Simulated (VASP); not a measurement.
# Li₃LaSb₂ (strained database structure): a PBE single-point calculation in VASP

INCAR

```
NSW = 0
ISMEAR = -1
LREAL = .FALSE.
NELM = 120
PREC = Accurate
EDIFF = 1E-7
ENCUT = 520
LELF = .TRUE.
LCHARG = .TRUE.
ISIF = 2
IBRION = -1
LASPH = .TRUE.
LWAVE = .FALSE.
NBANDS = 24
SIGMA = 0.02
GGA = PE
```

KPOINTS

```
KPOINTS created by Atomic Simulation Environment
0
Gamma
6 6 4
0 0 0
```

KPOINTS_OPT

```
special points
7
Reciprocal
0.0000000000 0.0000000000 0.0000000000 1
0.5000000000 0.0000000000 0.0000000000 1
0.3333333333 0.3333333333 0.0000000000 1
0.0000000000 0.0000000000 0.5000000000 1
0.5000000000 0.0000000000 0.5000000000 1
0.3333333333 0.3333333333 0.5000000000 1
0.0000000000 0.5000000000 0.5000000000 1
```

POSCAR

```
Li La Sb
 1.0000000000000000
     4.6401650701000001    0.0000000000275060    0.0000000000000000
    -2.3200825350750001    4.2174166194862472    0.0000000000000000
     0.0000000000000000    0.0000000000000000    7.4809297450000001
 Li  La  Sb
   3   1   2
Cartesian
  0.0000000000000000  0.0000000000000000  3.7404648725000009
  2.3200825350415570  1.4244571854544275  2.6727520519884034
 -0.0000000000165562  2.7929594340593251  4.8081776930115980
  0.0000000000000000  0.0000000000000000  0.0000000000000000
 -0.0000000000167733  2.8296149131497845  1.9147619036603165
  2.3200825350417738  1.3878017063639680  5.5661678413396851
```

VASP ran with the recommended PBE PAW datasets (30 valence electrons in the cell).

Command

```
mpirun -np 1 vasp_std
```

From OUTCAR

```
k-points           NKPTS =     47   k-points in BZ     NKDIM =     47   number of bands    NBANDS=     24

   NELECT =      30.0000    total number of electrons

   dimension x,y,z NGX =    36 NGY =   36 NGZ =   56
   dimension x,y,z NGXF=    72 NGYF=   72 NGZF=  112

  energy-cutoff  :      520.00
  volume of cell :      146.40
      direct lattice vectors                 reciprocal lattice vectors
     4.640165070  0.000000000  0.000000000     0.215509575  0.118555989  0.000000000
    -2.320082535  4.217416619  0.000000000    -0.000000000  0.237111979  0.000000000
     0.000000000  0.000000000  7.480929745     0.000000000  0.000000000  0.133673224

 k-points in reciprocal lattice and weights: KPOINTS created by Atomic Simulation Env
   0.00000000  0.00000000  0.00000000       0.007
   0.16666667  0.00000000  0.00000000       0.028
   0.33333333 -0.00000000  0.00000000       0.028
   0.50000000  0.00000000  0.00000000       0.014
   0.00000000  0.16666667  0.00000000       0.014
   0.16666667  0.16666667  0.00000000       0.028
   0.33333333  0.16666667  0.00000000       0.028
   0.50000000  0.16666667  0.00000000       0.028
   ...

 E-fermi :   5.2079

 k-point     1 :       0.0000    0.0000    0.0000
  band No.  band energies     occupation
      1     -41.7851      2.00000
      2     -41.0321      2.00000
      3     -41.0300      2.00000
      4     -27.9655      2.00000
      5     -11.7294      2.00000
      6     -11.5985      2.00000
      7     -11.5809      2.00000
      8      -4.0630      2.00000
      9      -3.1056      2.00000
     10       1.5870      2.00000
     11       3.5060      2.00000
     12       3.6909      2.00000
     13       4.8327      2.00000
     14       4.9732      1.99998
     15       5.0886      1.99487
     16       6.3953      0.00000
     17       6.4323      0.00000
     18       6.6164      0.00000
     19       6.6441      0.00000
     20       6.6946      0.00000
     21       6.7293      0.00000
     22       6.9235      0.00000
     23       7.1208      0.00000
     24       7.1786      0.00000

 k-point     2 :       0.1667    0.0000    0.0000
  band No.  band energies     occupation
      1     -41.7850      2.00000
      2     -41.0320      2.00000
      3     -41.0301      2.00000
      4     -27.9635      2.00000
      5     -11.7170      2.00000
      6     -11.6293      2.00000
      7     -11.6031      2.00000
      8      -3.9004      2.00000
      9      -3.1308      2.00000
     10       1.8449      2.00000
     11       3.2596      2.00000
     12       3.5180      2.00000
     13       3.7954      2.00000
     14       4.4138      2.00000
     15       4.8694      2.00000
     16       6.0890      0.00000
     17       6.5097      0.00000
     18       6.5807      0.00000
     19       6.7157      0.00000
     20       6.7357      0.00000
     21       6.8074      0.00000
     22       6.8805      0.00000
     23       6.9231      0.00000
     24       7.2060      0.00000

 k-point     3 :       0.3333   -0.0000    0.0000
  band No.  band energies     occupation
      1     -41.7849      2.00000
      2     -41.0316      2.00000
      3     -41.0304      2.00000
      4     -27.9595      2.00000
      5     -11.7177      2.00000
      6     -11.6890      2.00000
      7     -11.6211      2.00000
      8      -3.5358      2.00000
      9      -3.1841      2.00000
     10       2.2518      2.00000
     11       2.4614      2.00000
     12       3.0781      2.00000
     13       3.4215      2.00000
     14       3.8258      2.00000
     15       4.0215      2.00000
     16       5.6942      0.00000
     17       6.5886      0.00000
     18       6.6552      0.00000
     19       6.7548      0.00000
     20       6.7822      0.00000
     21       6.8142      0.00000
     22       6.8824      0.00000
     23       6.9291      0.00000
     24       7.4928      0.00000

 k-point     4 :       0.5000    0.0000    0.0000
  band No.  band energies     occupation
      1     -41.7849      2.00000
      2     -41.0313      2.00000
      3     -41.0308      2.00000
      4     -27.9575      2.00000
      5     -11.7583      2.00000
      6     -11.6779      2.00000
      7     -11.6294      2.00000
      8      -3.3203      2.00000
      9      -3.2166      2.00000
     10       1.6853      2.00000
     11       2.8355      2.00000
     12       3.2836      2.00000
     13       3.2879      2.00000
     14       3.3997      2.00000
     15       3.5896      2.00000
     16       5.5903      0.00000
     17       6.5977      0.00000
     18       6.7052      0.00000
     19       6.7547      0.00000
     20       6.8046      0.00000
     21       6.8338      0.00000
     22       6.8909      0.00000
     23       6.9319      0.00000
     24       7.8936      0.00000

 k-point     5 :       0.0000    0.1667    0.0000
  band No.  band energies     occupation
      1     -41.7850      2.00000
      2     -41.0320      2.00000
      3     -41.0301      2.00000
      4     -27.9640      2.00000
      5     -11.7189      2.00000
      6     -11.6362      2.00000
      7     -11.5876      2.00000
      8      -3.9189      2.00000
      9      -3.1318      2.00000
     10       1.8227      2.00000
     11       3.1419      2.00000
     12       3.6747      2.00000
     13       3.7225      2.00000
     14       4.5782      2.00000
     15       4.8237      2.00000
     16       6.0954      0.00000
     17       6.5476      0.00000
     18       6.6824      0.00000
     19       6.6914      0.00000
     20       6.7621      0.00000
     21       6.7999      0.00000
     22       6.8635      0.00000
     23       6.9462      0.00000
     24       7.2924      0.00000

 k-point     6 :       0.1667    0.1667    0.0000
  band No.  band energies     occupation
      1     -41.7850      2.00000
      2     -41.0318      2.00000
      3     -41.0303      2.00000
      4     -27.9613      2.00000
      5     -11.7014      2.00000
      6     -11.6800      2.00000
      7     -11.6177      2.00000
      8      -3.6640      2.00000
      9      -3.1698      2.00000
     10       2.2477      2.00000
     11       2.7664      2.00000
     12       2.9425      2.00000
     13       3.3953      2.00000
     14       3.7486      2.00000
     15       4.5079      2.00000
     16       6.2266      0.00000
     17       6.4135      0.00000
     18       6.7319      0.00000
     19       6.7609      0.00000
     20       6.7754      0.00000
     21       6.8051      0.00000
     22       6.8663      0.00000
     23       7.0119      0.00000
     24       7.3703      0.00000

 k-point     7 :       0.3333    0.1667    0.0000
  band No.  band energies     occupation
      1     -41.7849      2.00000
      2     -41.0314      2.00000
      3     -41.0307      2.00000
      4     -27.9580      2.00000
      5     -11.7297      2.00000
      6     -11.6798      2.00000
      7     -11.6509      2.00000
      8      -3.3531      2.00000
      9      -3.2025      2.00000
     10       1.9300      2.00000
     11       2.6467      2.00000
     12       2.8557      2.00000
     13       3.1989      2.00000
     14       3.4478      2.00000
     15       3.8386      2.00000
     16       6.2004      0.00000
     17       6.5852      0.00000
     18       6.7174      0.00000
     19       6.7590      0.00000
     20       6.8023      0.00000
     21       6.8259      0.00000
     22       6.8784      0.00000
     23       7.0298      0.00000
     24       7.6837      0.00000

 k-point     8 :       0.5000    0.1667    0.0000
  band No.  band energies     occupation
      1     -41.7849      2.00000
      2     -41.0313      2.00000
      3     -41.0308      2.00000
      4     -27.9575      2.00000
      5     -11.7420      2.00000
      6     -11.6803      2.00000
      7     -11.6440      2.00000
      8      -3.3123      2.00000
      9      -3.2205      2.00000
     10       1.8879      2.00000
     11       2.6709      2.00000
     12       2.8742      2.00000
     13       3.2640      2.00000
     14       3.3669      2.00000
     15       3.8210      2.00000
     16       6.1708      0.00000
     17       6.5612      0.00000
     18       6.7184      0.00000
     19       6.7566      0.00000
     20       6.7891      0.00000
     21       6.8384      0.00000
     22       6.8839      0.00000
     23       7.0197      0.00000
     24       7.5127      0.00000

 ...

  Total       -0.7646136     -3.4489477     -0.9566057      0.0000000     -0.5510671      0.0000000
  in kB       -8.3679121    -37.7451957    -10.4690689      0.0000000     -6.0308637      0.0000000
  external PRESSURE =     -18.8607256 kB  Pullay stress =       0.0000000 kB

 POSITION                                       TOTAL-FORCE (eV/Angst)
 -----------------------------------------------------------------------------------
      0.00000      0.00000      3.74046         0.000000      0.000000      0.000000
      2.32008      1.42446      2.67275         0.000000     -0.006311     -0.024140
     -0.00000      2.79296      4.80818        -0.000000      0.006311      0.024140
      0.00000      0.00000      0.00000         0.000000      0.000000      0.000000
     -0.00000      2.82961      1.91476        -0.000000      0.001893     -0.029367
      2.32008      1.38780      5.56617         0.000000     -0.001893      0.029367
 -----------------------------------------------------------------------------------
    total drift:                                0.000000      0.000000      0.000000

  FREE ENERGIE OF THE ION-ELECTRON SYSTEM (eV)
  ---------------------------------------------------
  free  energy   TOTEN  =       -24.1260000336 eV

  energy  without entropy=      -24.1259893383  energy(sigma->0) =      -24.12599469
```

The gap between bands v and c is 0.25 eV, the least direct gap is 0.77 eV and the pressure is -1.9 GPa. The largest force is 0.03 eV/Å.

Band v is the last that the valence electrons fill when counted band by band, and c is the next.

The run took about 4 min on one core of a shared host (Intel Xeon Platinum 8488C) and held 0.44 GiB at most.
